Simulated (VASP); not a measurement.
# YRh (Pm-3m) in VASP: relaxation of the atoms with r2SCAN

Aim: the relaxation of the atoms of YRh with r2SCAN.

Program: VASP 6.6.1. These are calculated values, not measurements. Logs are shortened: lines on timing, memory, paths and dates and some standing lists are left out, and cuts for length are marked.

## (1) The cell of the first run

Symmetry: Pm-3m, No. 221, cubic system. The conventional cell has a = 3.439 Å, b = 3.439 Å, c = 3.439 Å, α = 90.00°, β = 90.00°, γ = 90.00°. Within 3.9 Å of Y (site symmetry m-3m) lie 8 Rh at 2.98 Å and 6 Y at 3.44 Å. Within 3.9 Å of Rh (site symmetry m-3m) lie 8 Y at 2.98 Å and 6 Rh at 3.44 Å.

## (2) Relaxation of the atoms, r2SCAN

File POSCAR:

```
YRh
1.0
    3.4388874300      0.0000000000      0.0000000000
    0.0000000000      3.4388874300      0.0000000000
    0.0000000000      0.0000000000      3.4388874300
Y Rh
1 1
Direct
    0.5000000000      0.5000000000      0.5000000000
    0.0000000000      0.0000000000      0.0000000000
```

File INCAR.step1:

```
SYSTEM = YRh
PREC = Accurate ; ENCUT = 520
ISMEAR = -1 ; SIGMA = 0.1
LREAL = .FALSE. ; LASPH = .TRUE.
NELM = 100 ; GGA = PE
ALGO = Normal ; EDIFF = 1E-4
LWAVE = .TRUE. ; LCHARG = .FALSE.
```

File INCAR.step2:

```
SYSTEM = YRh
PREC = Accurate ; ENCUT = 520
EDIFF = 1E-6 ; ISMEAR = -1
SIGMA = 0.1 ; LREAL = .FALSE.
LASPH = .TRUE. ; NELM = 100
ALGO = Normal ; ISIF = 2
LWAVE = .FALSE. ; LCHARG = .FALSE.
METAGGA = R2SCAN ; LMIXTAU = .TRUE.
IBRION = 2 ; NSW = 50
EDIFFG = -0.01 ; ISTART = 1
```

File KPOINTS:

```
regular mesh
0
G
  10 10 10
  0 0 0
```

Potentials or basis: VASP PAW PBE potentials, release 64 (Y_sv, Rh_pv).

Command:

```
$ cat potpaw_PBE.64/Y_sv/POTCAR potpaw_PBE.64/Rh_pv/POTCAR > POTCAR
$ cp INCAR.step1 INCAR
$ mpirun -np 1 vasp_std > vasp.out
$ cp INCAR.step2 INCAR
$ mpirun -np 1 vasp_std > vasp.out
```

OUTCAR:

```text
SYSTEM = YRh
   PREC = Accurate
   ENCUT = 520
   EDIFF = 1E-6
   ISMEAR = -1
   LREAL = .FALSE.
   LASPH = .TRUE.
   NELM = 100
   ISIF = 2
   METAGGA = R2SCAN
   IBRION = 2
   NSW = 50
   EDIFFG = -0.01
   ISTART = 1

 ion  position               nearest neighbor table
   1  0.500  0.500  0.500-   2 2.98   2 2.98   2 2.98   2 2.98   2 2.98   2 2.98   2 2.98   2 2.98

   2  0.000  0.000  0.000-   1 2.98   1 2.98   1 2.98   1 2.98   1 2.98   1 2.98   1 2.98   1 2.98

  LATTYP: Found a simple cubic cell.
 ALAT       =     3.4388874300

  Lattice vectors:

 A1 = (   3.4388874300,   0.0000000000,   0.0000000000)
 A2 = (   0.0000000000,   3.4388874300,   0.0000000000)
 A3 = (   0.0000000000,   0.0000000000,   3.4388874300)

Analysis of symmetry for initial positions (statically):
=====================================================================
 Subroutine PRICEL returns:
 Original cell was already a primitive cell.

 Routine SETGRP: Setting up the symmetry group for a
 simple cubic supercell.

 Subroutine GETGRP returns: Found 48 space group operations
 (whereof 48 operations were pure point group operations)
 out of a pool of 48 trial point group operations.

The static configuration has the point symmetry O_h .

Analysis of symmetry for dynamics (positions and initial velocities):
=====================================================================
 Subroutine PRICEL returns:
 Original cell was already a primitive cell.

 Routine SETGRP: Setting up the symmetry group for a
 simple cubic supercell.

 Subroutine GETGRP returns: Found 48 space group operations
 (whereof 48 operations were pure point group operations)
 out of a pool of 48 trial point group operations.

The dynamic configuration has the point symmetry O_h .

 Subroutine INISYM returns: Found 48 space group operations
 (whereof 48 operations are pure point group operations),
 and found     1 'primitive' translations

----------------------------------------------------------------------------------------

                                     Primitive cell

  volume of cell :      40.6681

  direct lattice vectors                    reciprocal lattice vectors
     3.438887430  0.000000000  0.000000000     0.290791723  0.000000000  0.000000000
     0.000000000  3.438887430  0.000000000     0.000000000  0.290791723  0.000000000
     0.000000000  0.000000000  3.438887430     0.000000000  0.000000000  0.290791723

  length of vectors
     3.438887430  3.438887430  3.438887430     0.290791723  0.290791723  0.290791723

  position of ions in fractional coordinates (direct lattice)
     0.500000000  0.500000000  0.500000000
     0.000000000  0.000000000  0.000000000

  ion indices of the primitive-cell ions
   primitive index   ion index
                 1           1
                 2           2

----------------------------------------------------------------------------------------

 KPOINTS: regular mesh

Automatic generation of k-mesh.
 Grid dimensions read from file:
 generate k-points for:   10   10   10

 Generating k-lattice:

  Cartesian coordinates                     Fractional coordinates (reciprocal lattice)
     0.029079172  0.000000000  0.000000000     0.100000000  0.000000000  0.000000000
     0.000000000  0.029079172  0.000000000     0.000000000  0.100000000  0.000000000
     0.000000000  0.000000000  0.029079172     0.000000000  0.000000000  0.100000000

  Length of vectors
     0.029079172  0.029079172  0.029079172

  Shift w.r.t. Gamma in fractional coordinates (k-lattice)
     0.000000000  0.000000000  0.000000000

 Subroutine IBZKPT returns following result:
 ===========================================

 Found     56 irreducible k-points:

 Following reciprocal coordinates:
            Coordinates               Weight
  0.000000  0.000000  0.000000      1.000000
  0.100000  0.000000  0.000000      6.000000
  0.200000  0.000000  0.000000      6.000000
  0.300000  0.000000  0.000000      6.000000
  0.400000  0.000000  0.000000      6.000000
  0.500000  0.000000  0.000000      3.000000
[... 16 lines left out ...]
  0.200000  0.100000  0.100000     24.000000
  0.300000  0.100000  0.100000     24.000000
 [... further k-points ...]
   k-points           NKPTS =     56   k-points in BZ     NKDIM =     56   number of bands    NBANDS=     17
   number of dos      NEDOS =    301   number of ions     NIONS =      2
   total plane-waves  NPLWV =  21952
   dimension x,y,z NGX =    28 NGY =   28 NGZ =   28
   dimension x,y,z NGXF=    56 NGYF=   56 NGZF=   56
   ions per type =               1   1
   NGX,Y,Z   is equivalent  to a cutoff of  13.54, 13.54, 13.54 a.u.
   NGXF,Y,Z  is equivalent  to a cutoff of  27.07, 27.07, 27.07 a.u.
 SYSTEM =  YRh
   PREC   = accura    normal or accurate (medium, high low for compatibility)
   ISTART =      1    job   : 0-new  1-cont  2-samecut
   ICHARG =      0    charge: 1-file 2-atom 10-const
   ISPIN  =      1    spin polarized calculation?
   LNONCOLLINEAR =      F non collinear calculations
   LSORBIT =      F    spin-orbit coupling
   LASPH  =      T    aspherical Exc in radial PAW
   ENCUT  =  520.0 eV  38.22 Ry    6.18 a.u.   6.39  6.39  6.39*2*pi/ulx,y,z
   NELM   =    100;   NELMIN=  2; NELMDL=  0     # of ELM steps
   EDIFF  = 0.1E-05   stopping-criterion for ELM
   LREAL  =      F    real-space projection
   EDIFFG = -.1E-01   stopping-criterion for IOM
   NSW    =     50    number of steps for IOM
   IBRION =      2    ionic relax: 0-MD 1-quasi-New 2-CG
   NFREE  =      1    steps in history (QN), initial steepest desc. (CG)
   ISIF   =      2    stress and relaxation
   ISYM   =      2    0-nonsym 1-usesym 2-fastsym
   POTIM  = 0.5000    time-step for ionic-motion
   TEBEG  =    0.0;   TEEND  =   0.0 temperature during run
   PSTRESS=    0.0 pullay stress
   NELECT =      26.0000    total number of electrons
   NUPDOWN=      -1.0000    fix difference up-down
   EMIN   =  10.00;   EMAX   =-10.00  energy-range for DOS
   EFERMI =   0.00;   METHOD = LEGACY
   ISMEAR =    -1;   SIGMA  =   0.10  broadening in eV -4-tet -1-fermi 0-gaus
   EFERMI_NEDOS =   21; number of points for ismear=-14 and -15
   IALGO  =     38    algorithm
   IMIX   =      4    mixing-type and parameters
     AMIX     =   0.40;   BMIX     =  1.00
     AMIX_MAG =   1.60;   BMIX_MAG =  1.00
  volume/ion in A,a.u.               =      20.33       137.22
  Fermi-wavevector in a.u.,A,eV,Ry     =   1.410310  2.665100 27.061647  1.988975
  Thomas-Fermi vector in A             =   2.532277
   LORBIT       =      0    0 simple, 1 ext, 2 COOP (PROOUT), +10 PAW based schemes
   METAGGA = R2SCAN    functional components
   LHFCALC =     F    Hartree Fock is set to
   AEXX    =    0.0000 exact exchange contribution
   IVDW    =     0    specifies the selected vdW correction
   LEPSILON=     F    determine dielectric tensor
   LRPA    =     F    only Hartree local field effects (RPA)
 conjugate gradient relaxation of ions
 non-spin polarized calculation
  energy-cutoff  :      520.00
  volume of cell :       40.67
 maximum number of plane-waves:      1112
 NGX is ok and might be reduce to    28
   NGX = 13   NGY = 13   NGZ = 13

 number of electron      26.0000002 magnetization

 Free energy of the ion-electron system (eV)
  ---------------------------------------------------
  ext. energy  EPLUGINS =         0.00000000
  ---------------------------------------------------
  free energy    TOTEN  =       -46.21615128 eV

  energy without entropy =      -46.17684733  energy(sigma->0) =      -46.19649930

 E-fermi :   6.4666     XC(G=0): -12.3755

 val. band max:        6.3964347047   @ k =   0.5000   0.3000   0.3000
 cond. band min:       6.4849907292   @ k =   0.5000   0.3000   0.2000
 fundamental gap:      0.0885560245
 Fermi energy:         6.4665730258

 k-point     1 :       0.0000    0.0000    0.0000
  band No.  band energies     occupation
      1     -40.8538      2.00000
      2     -40.8538      2.00000
      3     -40.8538      2.00000
      4     -37.3082      2.00000
      5     -16.4633      2.00000
      6     -16.4633      2.00000
[... 9 lines left out ...]
     16      12.5602      0.00000
     17      12.5602      0.00000

 k-point     2 :       0.1000    0.0000    0.0000
  band No.  band energies     occupation
      1     -40.8575      2.00000
      2     -40.8535      2.00000
      3     -40.8535      2.00000
      4     -37.3032      2.00000
      5     -16.5142      2.00000
      6     -16.4605      2.00000
[... 9 lines left out ...]
     16      11.7964      0.00000
     17      11.7964      0.00000

 k-point     3 :       0.2000    0.0000    0.0000
  band No.  band energies     occupation
      1     -40.8671      2.00000
      2     -40.8528      2.00000
      3     -40.8528      2.00000
      4     -37.2902      2.00000
      5     -16.6452      2.00000
      6     -16.4532      2.00000
[... 9 lines left out ...]
     16      10.6900      0.00000
     17      10.6900      0.00000

 k-point     4 :       0.3000    0.0000    0.0000
  band No.  band energies     occupation
      1     -40.8791      2.00000
      2     -40.8519      2.00000
      3     -40.8519      2.00000
      4     -37.2741      2.00000
      5     -16.8025      2.00000
      6     -16.4442      2.00000
[... 9 lines left out ...]
     16       9.7905      0.00000
     17       9.7905      0.00000

 k-point     5 :       0.4000    0.0000    0.0000
  band No.  band energies     occupation
      1     -40.8887      2.00000
      2     -40.8512      2.00000
      3     -40.8512      2.00000
      4     -37.2611      2.00000
      5     -16.9263      2.00000
      6     -16.4369      2.00000
[... 9 lines left out ...]
     16       9.2131      0.00000
     17       9.2131      0.00000

 k-point     6 :       0.5000    0.0000    0.0000
  band No.  band energies     occupation
      1     -40.8923      2.00000
      2     -40.8509      2.00000
      3     -40.8509      2.00000
      4     -37.2561      2.00000
      5     -16.9728      2.00000
      6     -16.4341      2.00000
[... 9 lines left out ...]
     16       9.0140      0.00000
     17       9.0140      0.00000

 k-point     7 :       0.1000    0.1000    0.0000
  band No.  band energies     occupation
      1     -40.8578      2.00000
      2     -40.8565      2.00000
      3     -40.8532      2.00000
      4     -37.2985      2.00000
      5     -16.5174      2.00000
      6     -16.5040      2.00000
[... 9 lines left out ...]
     16      11.1280      0.00000
     17      11.3488      0.00000

 k-point     8 :       0.2000    0.1000    0.0000
  band No.  band energies     occupation
      1     -40.8667      2.00000
      2     -40.8561      2.00000
      3     -40.8525      2.00000
      4     -37.2861      2.00000
      5     -16.6406      2.00000
      6     -16.5007      2.00000
[... 9 lines left out ...]
     16      10.1506      0.00000
     17      10.5513      0.00000
[... 203 lines left out ...]
      1     -40.8807      2.00000
      2     -40.8794      2.00000
      3     -40.8488      2.00000
      4     -37.2353      2.00000
      5     -16.8452      2.00000
      6     -16.8328      2.00000
[... 9 lines left out ...]
     16       9.4468      0.00000
     17      11.3824      0.00000

 k-point    20 :       0.5000    0.4000    0.0000
  band No.  band energies     occupation
      1     -40.8831      2.00000
      2     -40.8792      2.00000
      3     -40.8486      2.00000
      4     -37.2325      2.00000
      5     -16.8797      2.00000
      6     -16.8297      2.00000
[... 9 lines left out ...]
     16       9.4875      0.00000
     17      11.6718      0.00000

 k-point    21 :       0.5000    0.5000    0.0000
  band No.  band energies     occupation
      1     -40.8821      2.00000
      2     -40.8821      2.00000
      3     -40.8483      2.00000
      4     -37.2300      2.00000
      5     -16.8698      2.00000
      6     -16.8698      2.00000
[... 9 lines left out ...]
     16       9.5683      0.00000
     17      11.9855      0.00000

 k-point    22 :       0.1000    0.1000    0.1000
  band No.  band energies     occupation
      1     -40.8580      2.00000
      2     -40.8562      2.00000
      3     -40.8562      2.00000
      4     -37.2939      2.00000
      5     -16.5189      2.00000
      6     -16.5012      2.00000
[... 9 lines left out ...]
     16      10.5325      0.00000
     17      11.6708      0.00000

 k-point    23 :       0.2000    0.1000    0.1000
  band No.  band energies     occupation
      1     -40.8663      2.00000
      2     -40.8562      2.00000
      3     -40.8555      2.00000
      4     -37.2821      2.00000
      5     -16.6358      2.00000
      6     -16.5000      2.00000
[... 9 lines left out ...]
     16       9.8928      0.00000
     17      10.5560      0.00000

 k-point    24 :       0.3000    0.1000    0.1000
  band No.  band energies     occupation
      1     -40.8777      2.00000
      2     -40.8550      2.00000
      3     -40.8545      2.00000
      4     -37.2674      2.00000
      5     -16.7884      2.00000
      6     -16.4863      2.00000
[... 9 lines left out ...]
     16       9.6620      0.00000
     17       9.7639      0.00000

 [... further k-points ...]

------------------------ aborting loop because EDIFF is reached ----------------------------------------

  FORCE on cell =-STRESS in cart. coord.  units (eV):
  Direction    XX          YY          ZZ          XY          YZ          ZX
  --------------------------------------------------------------------------------------
  -------------------------------------------------------------------------------------
  Total       -0.4939116     -0.4939116     -0.4939116      0.0000000     -0.0000000     -0.0000000
  in kB      -19.4583465    -19.4583465    -19.4583465      0.0000000     -0.0000000     -0.0000000
  external PRESSURE =     -19.4583465 kB  Pullay stress =       0.0000000 kB

 VOLUME and BASIS-vectors are now :
 -----------------------------------------------------------------------------
  energy-cutoff  :      520.00
  volume of cell :       40.67
      direct lattice vectors                 reciprocal lattice vectors
     3.438887430  0.000000000  0.000000000     0.290791723  0.000000000  0.000000000
     0.000000000  3.438887430  0.000000000     0.000000000  0.290791723  0.000000000
     0.000000000  0.000000000  3.438887430     0.000000000  0.000000000  0.290791723

 POSITION                                       TOTAL-FORCE (eV/Angst)
 -----------------------------------------------------------------------------------
      1.71944      1.71944      1.71944         0.000000      0.000000      0.000000
      0.00000      0.00000      0.00000         0.000000      0.000000      0.000000
 -----------------------------------------------------------------------------------
    total drift:                               -0.000000      0.000000      0.000000

  FREE ENERGIE OF THE ION-ELECTRON SYSTEM (eV)
  ---------------------------------------------------
  free  energy   TOTEN  =       -46.2161512822 eV

  energy  without entropy=      -46.1768473270  energy(sigma->0) =      -46.19649930

 reached required accuracy - stopping structural energy minimisation
```

Run time: 4.4 min. Hardware: 1 thread of Intel Xeon 8259CL, shared host; peak memory 0.21 GiB.

Results:

```
Free energy             : -46.2162 eV
Pressure after relaxing : -1.9 GPa
Band gap on the k mesh  : zero (bands 13 and 14 overlap by 0.91 eV)
```

Final structure:
```
Y Rh
1.0
     3.43889    0.00000    0.00000
     0.00000    3.43889    0.00000
     0.00000    0.00000    3.43889
Y Rh
1 1
Direct
  0.50000 0.50000 0.50000
  0.00000 0.00000 0.00000
```

Levels at points of the mesh, in eV from the Fermi level:
```csv
k point,band 10,band 11,band 12,band 13,band 14,band 15,band 16,band 17
"(0.00, 0.00, 0.00)",-3.89,-1.73,-1.73,-1.73,2.47,2.47,6.09,6.09
"(0.50, 0.00, 0.00)",-2.41,-1.92,-1.92,-1.42,0.41,0.69,2.55,2.55
"(0.50, 0.50, 0.00)",-2.68,-2.68,-0.63,0.31,1.70,1.70,3.10,5.52
"(0.50, 0.50, 0.50)",-2.57,-0.97,-0.97,-0.97,-0.59,-0.59,5.12,7.01
```

Caveat: the relaxation stopped at its first step, so nothing moved; the PAW data sets were made with another functional, which shifts forces and pressure a little.

The gap in the log of VASP goes by the Fermi energy; the results here count the filled bands.